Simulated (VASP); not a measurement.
# ScIr (Pm-3m) in VASP: notebook

The runs below take ScIr through single point, relaxation of cell and atoms, with PBEsol.

Program: VASP 6.6.1. These are calculated values, not measurements. Logs are shortened: lines on timing, memory, paths and dates and some standing lists are left out, and cuts for length are marked.

## 1. The cell of the first run

It takes space group Pm-3m (No. 221, cubic). The conventional cell has a = 3.178 Å, b = 3.178 Å, c = 3.178 Å, α = 90.00°, β = 90.00°, γ = 90.00°. Within 3.6 Å of Sc (site symmetry m-3m) lie 8 Ir at 2.75 Å and 6 Sc at 3.18 Å. Within 3.6 Å of Ir (site symmetry m-3m) lie 8 Sc at 2.75 Å and 6 Ir at 3.18 Å.

## 2. Single point, PBEsol

The input, INCAR:

```
SYSTEM = ScIr
  PREC = Accurate
  ENCUT = 520
  EDIFF = 1E-6
  ISMEAR = -1
  SIGMA = 0.08
  LREAL = .FALSE.
  LASPH = .TRUE.
  NELM = 60
  ALGO = Normal
  ISIF = 2
  LWAVE = .FALSE.
  LCHARG = .FALSE.
  GGA = PS
  NBANDS = 17
```

The input, KPOINTS:

```
Automatic mesh
0
G
  14 14 14
  0 0 0
```

The input, POSCAR:

```
ScIr
1.0
    3.1777409959      0.0000000000      0.0000000000
    0.0000000000      3.1777409959      0.0000000000
    0.0000000000      0.0000000000      3.1777409959
Sc Ir
1 1
Direct
    0.5000000000      0.5000000000      0.5000000000
    0.0000000000      0.0000000000      0.0000000000
```

Potentials or basis: VASP PAW PBE potentials, release 64 (Sc_sv, Ir).

Command:

```
cat potpaw_PBE.64/Sc_sv/POTCAR potpaw_PBE.64/Ir/POTCAR > POTCAR
mpirun -np 1 vasp_std > vasp.out
```

OUTCAR:

```text
SYSTEM = ScIr
   PREC = Accurate
   ENCUT = 520
   EDIFF = 1E-6
   ISMEAR = -1
   LREAL = .FALSE.
   LASPH = .TRUE.
   NELM = 60
   ISIF = 2
   GGA = PS

 ion  position               nearest neighbor table
   1  0.500  0.500  0.500-   2 2.75   2 2.75   2 2.75   2 2.75   2 2.75   2 2.75   2 2.75   2 2.75

   2  0.000  0.000  0.000-   1 2.75   1 2.75   1 2.75   1 2.75   1 2.75   1 2.75   1 2.75   1 2.75

  LATTYP: Found a simple cubic cell.
 ALAT       =     3.1777409959

  Lattice vectors:

 A1 = (   3.1777409959,   0.0000000000,   0.0000000000)
 A2 = (   0.0000000000,   3.1777409959,   0.0000000000)
 A3 = (   0.0000000000,   0.0000000000,   3.1777409959)

Analysis of symmetry for initial positions (statically):
=====================================================================
 Subroutine PRICEL returns:
 Original cell was already a primitive cell.

 Routine SETGRP: Setting up the symmetry group for a
 simple cubic supercell.

 Subroutine GETGRP returns: Found 48 space group operations
 (whereof 48 operations were pure point group operations)
 out of a pool of 48 trial point group operations.

The static configuration has the point symmetry O_h .

Analysis of symmetry for dynamics (positions and initial velocities):
=====================================================================
 Subroutine PRICEL returns:
 Original cell was already a primitive cell.

 Routine SETGRP: Setting up the symmetry group for a
 simple cubic supercell.

 Subroutine GETGRP returns: Found 48 space group operations
 (whereof 48 operations were pure point group operations)
 out of a pool of 48 trial point group operations.

The dynamic configuration has the point symmetry O_h .

 Subroutine INISYM returns: Found 48 space group operations
 (whereof 48 operations are pure point group operations),
 and found     1 'primitive' translations

----------------------------------------------------------------------------------------

                                     Primitive cell

  volume of cell :      32.0889

  direct lattice vectors                    reciprocal lattice vectors
     3.177740996  0.000000000  0.000000000     0.314688957  0.000000000  0.000000000
     0.000000000  3.177740996  0.000000000     0.000000000  0.314688957  0.000000000
     0.000000000  0.000000000  3.177740996     0.000000000  0.000000000  0.314688957

  length of vectors
     3.177740996  3.177740996  3.177740996     0.314688957  0.314688957  0.314688957

  position of ions in fractional coordinates (direct lattice)
     0.500000000  0.500000000  0.500000000
     0.000000000  0.000000000  0.000000000

  ion indices of the primitive-cell ions
   primitive index   ion index
                 1           1
                 2           2

----------------------------------------------------------------------------------------

 KPOINTS: Automatic mesh

Automatic generation of k-mesh.
 Grid dimensions read from file:
 generate k-points for:   14   14   14

 Generating k-lattice:

  Cartesian coordinates                     Fractional coordinates (reciprocal lattice)
     0.022477783  0.000000000  0.000000000     0.071428571  0.000000000  0.000000000
     0.000000000  0.022477783  0.000000000     0.000000000  0.071428571  0.000000000
     0.000000000  0.000000000  0.022477783     0.000000000  0.000000000  0.071428571

  Length of vectors
     0.022477783  0.022477783  0.022477783

  Shift w.r.t. Gamma in fractional coordinates (k-lattice)
     0.000000000  0.000000000  0.000000000

 Subroutine IBZKPT returns following result:
 ===========================================

 Found    120 irreducible k-points:

 Following reciprocal coordinates:
            Coordinates               Weight
  0.000000  0.000000  0.000000      1.000000
  0.071429  0.000000  0.000000      6.000000
  0.142857  0.000000  0.000000      6.000000
  0.214286  0.000000  0.000000      6.000000
  0.285714  0.000000  0.000000      6.000000
  0.357143  0.000000  0.000000      6.000000
[... 16 lines left out ...]
  0.285714  0.214286  0.000000     24.000000
  0.357143  0.214286  0.000000     24.000000
 [... further k-points ...]
   k-points           NKPTS =    120   k-points in BZ     NKDIM =    120   number of bands    NBANDS=     17
   number of dos      NEDOS =    301   number of ions     NIONS =      2
   total plane-waves  NPLWV =  13824
   dimension x,y,z NGX =    24 NGY =   24 NGZ =   24
   dimension x,y,z NGXF=    48 NGYF=   48 NGZF=   48
   ions per type =               1   1
   NGX,Y,Z   is equivalent  to a cutoff of  12.56, 12.56, 12.56 a.u.
   NGXF,Y,Z  is equivalent  to a cutoff of  25.11, 25.11, 25.11 a.u.
 SYSTEM =  ScIr
   PREC   = accura    normal or accurate (medium, high low for compatibility)
   ISTART =      0    job   : 0-new  1-cont  2-samecut
   ICHARG =      2    charge: 1-file 2-atom 10-const
   ISPIN  =      1    spin polarized calculation?
   LNONCOLLINEAR =      F non collinear calculations
   LSORBIT =      F    spin-orbit coupling
   LASPH  =      T    aspherical Exc in radial PAW
   ENCUT  =  520.0 eV  38.22 Ry    6.18 a.u.   5.91  5.91  5.91*2*pi/ulx,y,z
   NELM   =     60;   NELMIN=  2; NELMDL= -5     # of ELM steps
   EDIFF  = 0.1E-05   stopping-criterion for ELM
   LREAL  =      F    real-space projection
   EDIFFG = 0.1E-04   stopping-criterion for IOM
   NSW    =      0    number of steps for IOM
   IBRION =     -1    ionic relax: 0-MD 1-quasi-New 2-CG
   NFREE  =      0    steps in history (QN), initial steepest desc. (CG)
   ISIF   =      2    stress and relaxation
   ISYM   =      2    0-nonsym 1-usesym 2-fastsym
   POTIM  = 0.5000    time-step for ionic-motion
   TEBEG  =    0.0;   TEEND  =   0.0 temperature during run
   PSTRESS=    0.0 pullay stress
   NELECT =      20.0000    total number of electrons
   NUPDOWN=      -1.0000    fix difference up-down
   EMIN   =  10.00;   EMAX   =-10.00  energy-range for DOS
   EFERMI =   0.00;   METHOD = LEGACY
   ISMEAR =    -1;   SIGMA  =   0.08  broadening in eV -4-tet -1-fermi 0-gaus
   EFERMI_NEDOS =   21; number of points for ismear=-14 and -15
   IALGO  =     38    algorithm
   IMIX   =      4    mixing-type and parameters
     AMIX     =   0.40;   BMIX     =  1.00
     AMIX_MAG =   1.60;   BMIX_MAG =  1.00
  volume/ion in A,a.u.               =      16.04       108.27
  Fermi-wavevector in a.u.,A,eV,Ry     =   1.398405  2.642602 26.606694  1.955537
  Thomas-Fermi vector in A             =   2.521566
   LORBIT       =      0    0 simple, 1 ext, 2 COOP (PROOUT), +10 PAW based schemes
   GGA     = PS    functional components
   LHFCALC =     F    Hartree Fock is set to
   AEXX    =    0.0000 exact exchange contribution
   IVDW    =     0    specifies the selected vdW correction
   LEPSILON=     F    determine dielectric tensor
   LRPA    =     F    only Hartree local field effects (RPA)
 non-spin polarized calculation
  energy-cutoff  :      520.00
  volume of cell :       32.09
 maximum number of plane-waves:       912
 NGX is ok and might be reduce to    24
   NGX = 11   NGY = 11   NGZ = 11

 number of electron      20.0000009 magnetization

 Free energy of the ion-electron system (eV)
  ---------------------------------------------------
  ext. energy  EPLUGINS =         0.00000000
  ---------------------------------------------------
  free energy    TOTEN  =       -18.45231387 eV

  energy without entropy =      -18.43734449  energy(sigma->0) =      -18.44482918

 E-fermi :   7.4755     XC(G=0): -12.6265

 val. band max:        7.4343778918   @ k =   0.5000   0.4286   0.4286
 cond. band min:       7.4842119645   @ k =   0.5000   0.4286   0.3571
 fundamental gap:      0.0498340726
 Fermi energy:         7.4755400410

 k-point     1 :       0.0000    0.0000    0.0000
  band No.  band energies     occupation
      1     -41.4042      2.00000
      2     -20.0293      2.00000
      3     -20.0293      2.00000
      4     -20.0293      2.00000
      5      -0.6634      2.00000
      6       2.3277      2.00000
[... 9 lines left out ...]
     16      15.8636      0.00000
     17      15.8636      0.00000

 k-point     2 :       0.0714    0.0000    0.0000
  band No.  band energies     occupation
      1     -41.4024      2.00000
      2     -20.0471      2.00000
      3     -20.0287      2.00000
      4     -20.0287      2.00000
      5      -0.5580      2.00000
      6       2.3703      2.00000
[... 9 lines left out ...]
     16      15.4714      0.00000
     17      16.2505      0.00000

 k-point     3 :       0.1429    0.0000    0.0000
  band No.  band energies     occupation
      1     -41.3975      2.00000
      2     -20.0964      2.00000
      3     -20.0270      2.00000
      4     -20.0270      2.00000
      5      -0.2506      2.00000
      6       2.4950      2.00000
[... 9 lines left out ...]
     16      14.5370      0.00000
     17      17.1970      0.00000

 k-point     4 :       0.2143    0.0000    0.0000
  band No.  band energies     occupation
      1     -41.3902      2.00000
      2     -20.1669      2.00000
      3     -20.0245      2.00000
      4     -20.0245      2.00000
      5       0.2305      2.00000
      6       2.6905      2.00000
[... 9 lines left out ...]
     16      13.4867      0.00000
     17      18.4292      0.00000

 k-point     5 :       0.2857    0.0000    0.0000
  band No.  band energies     occupation
      1     -41.3822      2.00000
      2     -20.2442      2.00000
      3     -20.0218      2.00000
      4     -20.0218      2.00000
      5       0.8305      2.00000
      6       2.9349      2.00000
[... 9 lines left out ...]
     16      12.7132      0.00000
     17      19.8055      0.00000

 k-point     6 :       0.3571    0.0000    0.0000
  band No.  band energies     occupation
      1     -41.3750      2.00000
      2     -20.3129      2.00000
      3     -20.0194      2.00000
      4     -20.0194      2.00000
      5       1.4527      2.00000
      6       3.1893      2.00000
[... 9 lines left out ...]
     16      12.4272      0.00000
     17      21.2315      0.00000

 k-point     7 :       0.4286    0.0000    0.0000
  band No.  band energies     occupation
      1     -41.3700      2.00000
      2     -20.3599      2.00000
      3     -20.0177      2.00000
      4     -20.0177      2.00000
      5       1.9443      2.00000
      6       3.3926      2.00000
[... 9 lines left out ...]
     16      12.4298      0.00000
     17      22.5964      0.00000

 k-point     8 :       0.5000    0.0000    0.0000
  band No.  band energies     occupation
      1     -41.3682      2.00000
      2     -20.3766      2.00000
      3     -20.0170      2.00000
      4     -20.0170      2.00000
      5       2.1342      2.00000
      6       3.4724      2.00000
[... 9 lines left out ...]
     16      12.4609      0.00000
     17      22.6384      0.00000
[... 203 lines left out ...]
      1     -41.3698      2.00000
      2     -20.3006      2.00000
      3     -20.0752      2.00000
      4     -20.0130      2.00000
      5       1.6654      2.00000
      6       3.3073      2.00000
[... 9 lines left out ...]
     16      12.7045      0.00000
     17      18.9680      0.00000

 k-point    20 :       0.4286    0.1429    0.0000
  band No.  band energies     occupation
      1     -41.3650      2.00000
      2     -20.3457      2.00000
      3     -20.0719      2.00000
      4     -20.0107      2.00000
      5       2.0952      2.00000
      6       3.5157      2.00000
[... 9 lines left out ...]
     16      12.4865      0.00000
     17      19.7323      0.00000

 k-point    21 :       0.5000    0.1429    0.0000
  band No.  band energies     occupation
      1     -41.3633      2.00000
      2     -20.3617      2.00000
      3     -20.0708      2.00000
      4     -20.0098      2.00000
      5       2.2641      2.00000
      6       3.6744      2.00000
[... 9 lines left out ...]
     16      12.4540      0.00000
     17      20.0655      0.00000

 k-point    22 :       0.2143    0.2143    0.0000
  band No.  band energies     occupation
      1     -41.3778      2.00000
      2     -20.1670      2.00000
      3     -20.1361      2.00000
      4     -20.0158      2.00000
      5       0.9618      2.00000
      6       3.0222      2.00000
[... 9 lines left out ...]
     16      14.5371      0.00000
     17      16.3395      0.00000

 k-point    23 :       0.2857    0.2143    0.0000
  band No.  band energies     occupation
      1     -41.3706      2.00000
      2     -20.2259      2.00000
      3     -20.1399      2.00000
      4     -20.0109      2.00000
      5       1.4096      2.00000
      6       3.1671      2.00000
[... 9 lines left out ...]
     16      13.7318      0.00000
     17      16.8724      0.00000

 k-point    24 :       0.3571    0.2143    0.0000
  band No.  band energies     occupation
      1     -41.3642      2.00000
      2     -20.2876      2.00000
      3     -20.1339      2.00000
      4     -20.0064      2.00000
      5       1.8353      2.00000
      6       3.2756      2.00000
[... 9 lines left out ...]
     16      12.9292      0.00000
     17      17.6678      0.00000

 [... further k-points ...]

------------------------ aborting loop because EDIFF is reached ----------------------------------------

  FORCE on cell =-STRESS in cart. coord.  units (eV):
  Direction    XX          YY          ZZ          XY          YZ          ZX
  --------------------------------------------------------------------------------------
  -------------------------------------------------------------------------------------
  Total        0.4866490      0.4866490      0.4866490      0.0000000      0.0000000     -0.0000000
  in kB       24.2980229     24.2980229     24.2980229      0.0000000      0.0000000     -0.0000000
  external PRESSURE =      24.2980229 kB  Pullay stress =       0.0000000 kB

 VOLUME and BASIS-vectors are now :
 -----------------------------------------------------------------------------
  energy-cutoff  :      520.00
  volume of cell :       32.09
      direct lattice vectors                 reciprocal lattice vectors
     3.177740996  0.000000000  0.000000000     0.314688957  0.000000000  0.000000000
     0.000000000  3.177740996  0.000000000     0.000000000  0.314688957  0.000000000
     0.000000000  0.000000000  3.177740996     0.000000000  0.000000000  0.314688957

 POSITION                                       TOTAL-FORCE (eV/Angst)
 -----------------------------------------------------------------------------------
      1.58887      1.58887      1.58887         0.000000      0.000000      0.000000
      0.00000      0.00000      0.00000         0.000000      0.000000      0.000000
 -----------------------------------------------------------------------------------
    total drift:                                0.000000      0.000000     -0.000000

  FREE ENERGIE OF THE ION-ELECTRON SYSTEM (eV)
  ---------------------------------------------------
  free  energy   TOTEN  =       -18.4523138689 eV

  energy  without entropy=      -18.4373444904  energy(sigma->0) =      -18.44482918
```

Run time: 62 s. Hardware: 1 thread of Oxide Virtual Turin-like, shared host; peak memory 0.16 GiB.

What came out:

| Property | Result |
| --- | --- |
| Free energy | -18.4523 eV |
| Pressure | 2.4 GPa |
| Band gap on the k mesh | zero (band 10 reaches 7.83 eV, above the bottom of band 11 at 7.26 eV) |

Caveat: the PAW data sets were made with another functional, which shifts forces and pressure a little; spin-orbit coupling is left out, which moves the levels of the heavy elements.

## 3. Relaxation of cell and atoms, PBEsol, target pressure 2 GPa, at which the enthalpy is minimised

This run uses another cell than the first one, of 16.22 Å³/atom, 1.011 times its volume.

The input, INCAR:

```
PREC = Accurate
ENCUT = 600
EDIFF = 1E-6
ISMEAR = -1
SIGMA = 0.08
LREAL = F
LASPH = T
NELM = 80
ALGO = Normal
ISIF = 3
LWAVE = F
LCHARG = F
GGA = PS
IBRION = 2
NSW = 100
EDIFFG = -0.002
PSTRESS = 20.0
```

The input, KPOINTS:

```
regular mesh
0
Gamma
  14 14 14
```

The input, POSCAR:

```
ScIr
1.0
    3.1890704884      0.0000000000      0.0000000000
    0.0000000000      3.1890704884      0.0000000000
    0.0000000000      0.0000000000      3.1890704884
Sc Ir
1 1
Direct
    0.5000000000      0.5000000000      0.5000000000
    0.0000000000      0.0000000000      0.0000000000
```

Potentials or basis: VASP PAW PBE potentials, release 64 (Sc_sv, Ir).

Command:

```
cat potpaw_PBE.64/Sc_sv/POTCAR potpaw_PBE.64/Ir/POTCAR > POTCAR
mpirun -np 1 vasp_std > vasp.out
```

Wall time 5.6 min (1 thread of Oxide Virtual Turin-like, shared host); peak memory 0.19 GiB.

The run converged. Its results:

```yaml
Free_energy: -18.4540 eV
Relaxed_volume: 16.09 Å³/atom
Relaxed_cell: a = 3.180 Å, b = 3.180 Å, c = 3.180 Å, α = 90.00°, β = 90.00°, γ = 90.00°
Space_group_after_relaxing_to_0.05_Å: Pm-3m (No. 221)
Energy_change_on_relaxing_the_enthalpy_is_what_falls: +1.0 meV/atom
Ionic_steps: 9
Pressure_after_relaxing: 2.0 GPa
Band_gap_on_the_k_mesh: zero (band 10 reaches 7.80 eV, above the bottom of band 11 at 7.23 eV)
```

The path:
| step | energy change (eV) | largest force (eV/Å) | pressure (GPa) | volume (Å³) |
| --- | --- | --- | --- | --- |
| 1 | 0.0000 | 0.0000 | 0.47 | 32.43 |
| 2 | 0.0117 | 0.0000 | 4.84 | 31.71 |
| 3 | 0.0020 | 0.0000 | 2.07 | 32.17 |
| 4 | 0.0019 | 0.0000 | 1.93 | 32.18 |
| 5 | 0.0019 | 0.0000 | 1.90 | 32.18 |
| 6 | 0.0020 | 0.0000 | 1.95 | 32.18 |
| 7 | 0.0020 | 0.0000 | 1.97 | 32.17 |
| 8 | 0.0020 | 0.0000 | 1.98 | 32.17 |
| 9 | 0.0020 | 0.0000 | 1.98 | 32.17 |

Final structure:
```
Sc Ir
1.0
     3.18047    0.00000    0.00000
     0.00000    3.18047    0.00000
     0.00000    0.00000    3.18047
Sc Ir
1 1
Direct
  0.50000 0.50000 0.50000
  0.00000 0.00000 0.00000
```

Levels at points of the mesh, in eV from the Fermi level:
```tsv
k point	band 7	band 8	band 9	band 10	band 11	band 12	band 13	band 14
(0.00, 0.00, 0.00)	-5.13	-1.89	-1.89	-1.89	2.31	2.31	4.49	4.49
(0.50, 0.00, 0.00)	-3.09	-2.33	-2.33	-1.28	0.11	0.46	1.69	1.69
(0.50, 0.50, 0.00)	-3.32	-3.32	-0.27	0.34	0.86	0.86	2.87	4.46
(0.50, 0.50, 0.50)	-3.73	-1.15	-1.15	-1.15	-0.18	-0.18	4.56	4.56
```

Caveat: the cell is relaxed towards a set pressure, so the enthalpy falls and the energy may rise; the PAW data sets were made with another functional, which shifts forces and pressure a little; spin-orbit coupling is left out, which moves the levels of the heavy elements.
